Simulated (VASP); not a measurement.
# KCaF3 (Pm-3m) in VASP: settings compared, part 2 of 2

VASP 6.6.1. The steps go on from the part before.

**3. Relaxation of cell and atoms, LDA**

Contents of INCAR:

```
SYSTEM = KCaF3
  PREC = Accurate
  ENCUT = 600
  EDIFF = 1E-6
  ISMEAR = 0
  SIGMA = 0.01
  LREAL = .FALSE.
  LASPH = .TRUE.
  NELM = 80
  ALGO = Normal
  ISIF = 3
  LWAVE = .FALSE.
  LCHARG = .FALSE.
  IBRION = 2
  NSW = 50
  EDIFFG = -0.005
```

Contents of KPOINTS:

```
Automatic mesh
0
G
  4 4 4
  0 0 0
```

Contents of POSCAR:

```
KCaF3
1.0
    4.4817260000      0.0000000000      0.0000000000
    0.0000000000      4.4817260000      0.0000000000
    0.0000000000      0.0000000000      4.4817260000
K Ca F
1 1 3
Direct
    0.5000000000      0.5000000000      0.5000000000
    0.0000000000      0.0000000000      0.0000000000
    0.0000000000      0.5000000000      0.0000000000
    0.0000000000      0.0000000000      0.5000000000
    0.5000000000      0.0000000000      0.0000000000
```

Potentials or basis: VASP PAW LDA potentials, release 64 (K_sv, Ca_sv, F).

Command:

```console
$ cat potpaw_LDA.64/K_sv/POTCAR potpaw_LDA.64/Ca_sv/POTCAR potpaw_LDA.64/F/POTCAR > POTCAR
$ mpirun -np 1 vasp_std > vasp.out
```

OUTCAR:

```text
SYSTEM = KCaF3
   PREC = Accurate
   ENCUT = 600
   EDIFF = 1E-6
   ISMEAR = 0
   LREAL = .FALSE.
   LASPH = .TRUE.
   NELM = 80
   ISIF = 3
   IBRION = 2
   NSW = 50
   EDIFFG = -0.005

 ion  position               nearest neighbor table
   1  0.500  0.500  0.500-
   2  0.000  0.000  0.000-   3 2.24   4 2.24   5 2.24   4 2.24   3 2.24   5 2.24
   3  0.000  0.500  0.000-   2 2.24   2 2.24
   4  0.000  0.000  0.500-   2 2.24   2 2.24
   5  0.500  0.000  0.000-   2 2.24   2 2.24

  LATTYP: Found a simple cubic cell.
 ALAT       =     4.4817260000

  Lattice vectors:

 A1 = (   4.4817260000,   0.0000000000,   0.0000000000)
 A2 = (   0.0000000000,   4.4817260000,   0.0000000000)
 A3 = (   0.0000000000,   0.0000000000,   4.4817260000)

Analysis of symmetry for initial positions (statically):
=====================================================================
 Subroutine PRICEL returns:
 Original cell was already a primitive cell.

 Routine SETGRP: Setting up the symmetry group for a
 simple cubic supercell.

 Subroutine GETGRP returns: Found 48 space group operations
 (whereof 48 operations were pure point group operations)
 out of a pool of 48 trial point group operations.

The static configuration has the point symmetry O_h .

Analysis of symmetry for dynamics (positions and initial velocities):
=====================================================================
 Subroutine PRICEL returns:
 Original cell was already a primitive cell.

 Routine SETGRP: Setting up the symmetry group for a
 simple cubic supercell.

 Subroutine GETGRP returns: Found 48 space group operations
 (whereof 48 operations were pure point group operations)
 out of a pool of 48 trial point group operations.

The dynamic configuration has the point symmetry O_h .

 Subroutine INISYM returns: Found 48 space group operations
 (whereof 48 operations are pure point group operations),
 and found     1 'primitive' translations

----------------------------------------------------------------------------------------

                                     Primitive cell

  volume of cell :      90.0194

  direct lattice vectors                    reciprocal lattice vectors
     4.481726000  0.000000000  0.000000000     0.223128322  0.000000000  0.000000000
     0.000000000  4.481726000  0.000000000     0.000000000  0.223128322  0.000000000
     0.000000000  0.000000000  4.481726000     0.000000000  0.000000000  0.223128322

  length of vectors
     4.481726000  4.481726000  4.481726000     0.223128322  0.223128322  0.223128322

  position of ions in fractional coordinates (direct lattice)
     0.500000000  0.500000000  0.500000000
     0.000000000  0.000000000  0.000000000
     0.000000000  0.500000000  0.000000000
     0.000000000  0.000000000  0.500000000
     0.500000000  0.000000000  0.000000000

  ion indices of the primitive-cell ions
   primitive index   ion index
                 1           1
                 2           2
                 3           3
                 4           4
                 5           5

----------------------------------------------------------------------------------------

 KPOINTS: Automatic mesh

Automatic generation of k-mesh.
 Grid dimensions read from file:
 generate k-points for:    4    4    4

 Generating k-lattice:

  Cartesian coordinates                     Fractional coordinates (reciprocal lattice)
     0.055782080  0.000000000  0.000000000     0.250000000  0.000000000  0.000000000
     0.000000000  0.055782080  0.000000000     0.000000000  0.250000000  0.000000000
     0.000000000  0.000000000  0.055782080     0.000000000  0.000000000  0.250000000

  Length of vectors
     0.055782080  0.055782080  0.055782080

  Shift w.r.t. Gamma in fractional coordinates (k-lattice)
     0.000000000  0.000000000  0.000000000

 Subroutine IBZKPT returns following result:
 ===========================================

 Found     10 irreducible k-points:

 Following reciprocal coordinates:
            Coordinates               Weight
  0.000000  0.000000  0.000000      1.000000
  0.250000  0.000000  0.000000      6.000000
  0.500000  0.000000  0.000000      3.000000
  0.250000  0.250000  0.000000     12.000000
  0.500000  0.250000  0.000000     12.000000
  0.500000  0.500000  0.000000      3.000000
  0.250000  0.250000  0.250000      8.000000
  0.500000  0.250000  0.250000     12.000000
  0.500000  0.500000  0.250000      6.000000
  0.500000  0.500000  0.500000      1.000000
   k-points           NKPTS =     10   k-points in BZ     NKDIM =     10   number of bands    NBANDS=     24
   number of dos      NEDOS =    301   number of ions     NIONS =      5
   total plane-waves  NPLWV =  46656
   dimension x,y,z NGX =    36 NGY =   36 NGZ =   36
   dimension x,y,z NGXF=    72 NGYF=   72 NGZF=   72
   ions per type =               1   1   3
   NGX,Y,Z   is equivalent  to a cutoff of  13.35, 13.35, 13.35 a.u.
   NGXF,Y,Z  is equivalent  to a cutoff of  26.71, 26.71, 26.71 a.u.
 SYSTEM =  KCaF3
   PREC   = accura    normal or accurate (medium, high low for compatibility)
   ISTART =      0    job   : 0-new  1-cont  2-samecut
   ICHARG =      2    charge: 1-file 2-atom 10-const
   ISPIN  =      1    spin polarized calculation?
   LNONCOLLINEAR =      F non collinear calculations
   LSORBIT =      F    spin-orbit coupling
   LASPH  =      T    aspherical Exc in radial PAW
   ENCUT  =  600.0 eV  44.10 Ry    6.64 a.u.   8.95  8.95  8.95*2*pi/ulx,y,z
   NELM   =     80;   NELMIN=  2; NELMDL= -5     # of ELM steps
   EDIFF  = 0.1E-05   stopping-criterion for ELM
   LREAL  =      F    real-space projection
   EDIFFG = -.5E-02   stopping-criterion for IOM
   NSW    =     50    number of steps for IOM
   IBRION =      2    ionic relax: 0-MD 1-quasi-New 2-CG
   NFREE  =      1    steps in history (QN), initial steepest desc. (CG)
   ISIF   =      3    stress and relaxation
   ISYM   =      2    0-nonsym 1-usesym 2-fastsym
   POTIM  = 0.5000    time-step for ionic-motion
   TEBEG  =    0.0;   TEEND  =   0.0 temperature during run
   PSTRESS=    0.0 pullay stress
   NELECT =      40.0000    total number of electrons
   NUPDOWN=      -1.0000    fix difference up-down
   EMIN   =  10.00;   EMAX   =-10.00  energy-range for DOS
   EFERMI =   0.00;   METHOD = LEGACY
   ISMEAR =     0;   SIGMA  =   0.01  broadening in eV -4-tet -1-fermi 0-gaus
   EFERMI_NEDOS =   21; number of points for ismear=-14 and -15
   IALGO  =     38    algorithm
   IMIX   =      4    mixing-type and parameters
     AMIX     =   0.40;   BMIX     =  1.00
     AMIX_MAG =   1.60;   BMIX_MAG =  1.00
  volume/ion in A,a.u.               =      18.00       121.50
  Fermi-wavevector in a.u.,A,eV,Ry     =   1.249250  2.360741 21.233616  1.560627
  Thomas-Fermi vector in A             =   2.383300
   LORBIT       =      0    0 simple, 1 ext, 2 COOP (PROOUT), +10 PAW based schemes
   GGA     = CA    functional components
   LHFCALC =     F    Hartree Fock is set to
   AEXX    =    0.0000 exact exchange contribution
   IVDW    =     0    specifies the selected vdW correction
   LEPSILON=     F    determine dielectric tensor
   LRPA    =     F    only Hartree local field effects (RPA)
 conjugate gradient relaxation of ions
 non-spin polarized calculation
 Gauss-broadening in eV      SIGMA  =   0.01
  energy-cutoff  :      600.00
  volume of cell :       90.02
 maximum number of plane-waves:      3024
 NGX is ok and might be reduce to    36
   NGX = 17   NGY = 17   NGZ = 17

--------------------------------------- Ionic step        1  -------------------------------------------

 number of electron      40.0000007 magnetization

 Free energy of the ion-electron system (eV)
  ---------------------------------------------------
  ext. energy  EPLUGINS =         0.00000000
  ---------------------------------------------------
  free energy    TOTEN  =       -27.62559015 eV

  energy without entropy =      -27.62559015  energy(sigma->0) =      -27.62559015

------------------------ aborting loop because EDIFF is reached ----------------------------------------

  FORCE on cell =-STRESS in cart. coord.  units (eV):
  Direction    XX          YY          ZZ          XY          YZ          ZX
  --------------------------------------------------------------------------------------
  -------------------------------------------------------------------------------------
  Total       -2.9077934     -2.9077934     -2.9077934     -0.0000000     -0.0000000     -0.0000000
  in kB      -51.7533213    -51.7533213    -51.7533213     -0.0000000     -0.0000000     -0.0000000
  external PRESSURE =     -51.7533213 kB  Pullay stress =       0.0000000 kB
[... 141 lines left out ...]
  energy  without entropy=      -27.7871051560  energy(sigma->0) =      -27.78710516

--------------------------------------- Ionic step        5  -------------------------------------------

 number of electron      39.9999968 magnetization

 Free energy of the ion-electron system (eV)
  ---------------------------------------------------
  ext. energy  EPLUGINS =         0.00000000
  ---------------------------------------------------
  free energy    TOTEN  =       -27.78712882 eV

  energy without entropy =      -27.78712882  energy(sigma->0) =      -27.78712882

 E-fermi :  -2.5653     XC(G=0):  -9.6381

 val. band max:       -2.6292676629   @ k =   0.5000   0.5000   0.5000
 cond. band min:       3.6466097397   @ k =   0.0000   0.0000   0.0000
 fundamental gap:      6.2758774026
 Fermi energy:        -2.5653035456

 k-point     1 :       0.0000    0.0000    0.0000
  band No.  band energies     occupation
      1     -36.9370      2.00000
      2     -28.5453      2.00000
      3     -21.5082      2.00000
      4     -21.3962      2.00000
      5     -21.3962      2.00000
      6     -18.5016      2.00000
[... 291 lines left out ...]
  FREE ENERGIE OF THE ION-ELECTRON SYSTEM (eV)
  ---------------------------------------------------
  free  energy   TOTEN  =       -27.7871288174 eV

  energy  without entropy=      -27.7871288174  energy(sigma->0) =      -27.78712882

 reached required accuracy - stopping structural energy minimisation
```

CONTCAR:

```text
KCaF3
   1.00000000000000
     4.3264865989455377    0.0000000000000000   -0.0000000000000000
    -0.0000000000000000    4.3264865989455377    0.0000000000000000
     0.0000000000000000   -0.0000000000000000    4.3264865989455377
  K               Ca              F
     1     1     3
Direct
     0.5000000000000000    0.5000000000000000    0.5000000000000000
     0.0000000000000000    0.0000000000000000    0.0000000000000000
     1.0000000000000000    0.5000000000000000    1.0000000000000000
     0.0000000000000000    1.0000000000000000    0.5000000000000000
     0.5000000000000000    0.0000000000000000    0.0000000000000000

  0.00000000E+00  0.00000000E+00  0.00000000E+00
  0.00000000E+00  0.00000000E+00  0.00000000E+00
  0.00000000E+00  0.00000000E+00  0.00000000E+00
  0.00000000E+00  0.00000000E+00  0.00000000E+00
  0.00000000E+00  0.00000000E+00  0.00000000E+00
```

It took 88 s on 1 thread of Intel Xeon Platinum 8259CL at 2.50GHz (Skylake/Cascade Lake), shared host; peak memory 0.2 GiB.

What came out:

| Quantity | Value |
| --- | --- |
| Free energy | -27.7871 eV |
| Relaxed volume | 16.20 Å³/atom |
| Relaxed cell | a = 4.326 Å, b = 4.326 Å, c = 4.326 Å, α = 90.00°, β = 90.00°, γ = 90.00° |
| Space group after relaxing (to 0.05 Å) | Pm-3m (No. 221) |
| Energy gained by relaxing | 32.3 meV/atom |
| Ionic steps | 5 |
| Pressure after relaxing | 0.0 GPa |
| Band gap on the k mesh | 6.28 eV, indirect (least direct gap 6.37 eV) |

Step by step:
| step | energy change (eV) | largest force (eV/Å) | pressure (GPa) | volume (Å³) |
| --- | --- | --- | --- | --- |
| 1 | 0.0000 | 0.0000 | -5.18 | 90.02 |
| 2 | -0.1551 | 0.0000 | -1.22 | 82.65 |
| 3 | -0.1615 | 0.0000 | -0.06 | 81.07 |
| 4 | -0.1615 | 0.0000 | 0.07 | 80.90 |
| 5 | -0.1615 | 0.0000 | 0.01 | 80.99 |

Final structure:
```
K Ca F
1.0
     4.32649    0.00000    0.00000
     0.00000    4.32649    0.00000
     0.00000    0.00000    4.32649
K Ca F
1 1 3
Cartesian
  2.1632 2.1632 2.1632
  0.0000 0.0000 0.0000
  4.3265 2.1632 4.3265
  0.0000 4.3265 2.1632
  2.1632 0.0000 0.0000
```

Levels at points of the mesh, in eV from the valence-band top:
| k point | band 18 | band 19 | band 20 | band 21 | band 22 | band 23 |
| --- | --- | --- | --- | --- | --- | --- |
| (0.00, 0.00, 0.00) | -0.10 | -0.10 | -0.10 | 6.28 | 9.03 | 9.03 |
| (0.50, 0.00, 0.00) | -0.62 | -0.17 | -0.17 | 8.44 | 9.21 | 9.51 |
| (0.50, 0.50, 0.00) | -0.66 | -0.33 | -0.01 | 9.53 | 9.77 | 9.79 |
| (0.50, 0.50, 0.50) | 0.00 | 0.00 | 0.00 | 9.87 | 9.87 | 9.87 |

**4. Relaxation of cell and atoms, r2SCAN**

POSCAR is that of step 3.

Contents of INCAR.step1:

```
PREC     = Accurate       # precision mode
ENCUT    = 600            # plane-wave cutoff, eV
ISMEAR   = 0              # smearing method
SIGMA    = 0.01           # smearing width, eV
LREAL    = F              # projectors in reciprocal space
LASPH    = T              # aspherical terms in the spheres
NELM     = 100            # most SCF steps
GGA      = PE             # functional
ALGO     = Normal         # electronic algorithm
EDIFF    = 1E-4           # SCF threshold, eV
LWAVE    = T              # write WAVECAR
LCHARG   = F              # write CHGCAR
```

Contents of INCAR.step2:

```
PREC     = Accurate       # precision mode
ENCUT    = 600            # plane-wave cutoff, eV
EDIFF    = 1E-6           # SCF threshold, eV
ISMEAR   = 0              # smearing method
SIGMA    = 0.01           # smearing width, eV
LREAL    = F              # projectors in reciprocal space
LASPH    = T              # aspherical terms in the spheres
NELM     = 100            # most SCF steps
ALGO     = Normal         # electronic algorithm
ISIF     = 3              # what is computed and relaxed
LWAVE    = F              # write WAVECAR
LCHARG   = F              # write CHGCAR
METAGGA  = R2SCAN         # meta-GGA
LMIXTAU  = T            
IBRION   = 2              # ionic algorithm
NSW      = 50             # ionic steps
EDIFFG   = -0.005         # ionic threshold
ISTART   = 1
```

Contents of KPOINTS:

```
Automatic mesh
0
Gamma
  4 4 4
```

Potentials or basis: VASP PAW PBE potentials, release 64 (K_sv, Ca_sv, F).

Command:

```console
$ cat potpaw_PBE.64/K_sv/POTCAR potpaw_PBE.64/Ca_sv/POTCAR potpaw_PBE.64/F/POTCAR > POTCAR
$ cp INCAR.step1 INCAR
$ mpirun -np 1 vasp_std > vasp.out
$ cp INCAR.step2 INCAR
$ mpirun -np 1 vasp_std > vasp.out
```

Wall time 4.3 min (1 thread of Intel Xeon Platinum 8259CL at 2.50GHz (Skylake/Cascade Lake), shared host); peak memory 0.24 GiB.

The run converged. Its results:

```
Free energy                            : -40.7598 eV
Relaxed volume                         : 17.32 Å³/atom
Relaxed cell                           : a = 4.424 Å, b = 4.424 Å, c = 4.424 Å, α = 90.00°, β = 90.00°, γ = 90.00°
Space group after relaxing (to 0.05 Å) : Pm-3m (No. 221)
Energy gained by relaxing              : 4.4 meV/atom
Ionic steps                            : 3
Pressure after relaxing                : 0.0 GPa
Band gap on the k mesh                 : 7.11 eV, indirect (least direct gap 7.25 eV)
```

The path:
```
step  energy change (eV)  largest force (eV/Å)  pressure (GPa)  volume (Å³)
   1              0.0000                0.0000           -1.96        90.02
   2             -0.0212                0.0000           -0.39        87.19
   3             -0.0219                0.0000            0.00        86.58
```

Final structure:
```
K Ca F
1.0
     4.42386    0.00000    0.00000
     0.00000    4.42386    0.00000
     0.00000    0.00000    4.42386
K Ca F
1 1 3
Direct
  0.50000 0.50000 0.50000
  0.00000 0.00000 0.00000
  0.00000 0.50000 0.00000
  0.00000 0.00000 0.50000
  0.50000 0.00000 0.00000
```

Levels at points of the mesh, in eV from the valence-band top:
```tsv
k point	band 17	band 18	band 19	band 20	band 21	band 22	band 23	band 24
(0.00, 0.00, 0.00)	-0.40	-0.14	-0.14	-0.14	7.11	9.85	9.85	9.85
(0.50, 0.00, 0.00)	-0.64	-0.53	-0.21	-0.21	9.21	9.90	10.26	10.73
(0.50, 0.50, 0.00)	-0.58	-0.58	-0.40	-0.01	10.22	10.48	10.48	10.53
(0.50, 0.50, 0.50)	-1.31	0.00	0.00	0.00	10.71	10.71	10.71	11.14
```

Caveat: the PAW data sets were made with another functional, which shifts forces and pressure a little. A k mesh can miss the band edges.

**5. Summary**

| level | potentials or basis | gap on the mesh (eV) | pressure (GPa) | relaxed volume (Å³/atom) |
| --- | --- | --- | --- | --- |
| BLYP+D3(BJ) | VASP PAW PBE potentials, release 64 (K_sv, Ca_sv, F) | 6.34 | 0.0 | 17.41 |
| LDA | VASP PAW LDA potentials, release 64 (K_sv, Ca_sv, F) | 6.28 | 0.0 | 16.20 |
| r2SCAN | VASP PAW PBE potentials, release 64 (K_sv, Ca_sv, F) | 7.11 | 0.0 | 17.32 |

Alike in all rows: task relaxation of cell and atoms; no spin polarisation; cell relaxed; k mesh 4 × 4 × 4; cutoff (eV) 600; smearing gaussian 0.01 eV.

Caveats: the PAW data sets were made with another functional, which shifts forces and pressure a little (some runs).

Absolute energies hang on the potentials; compare differences alone.
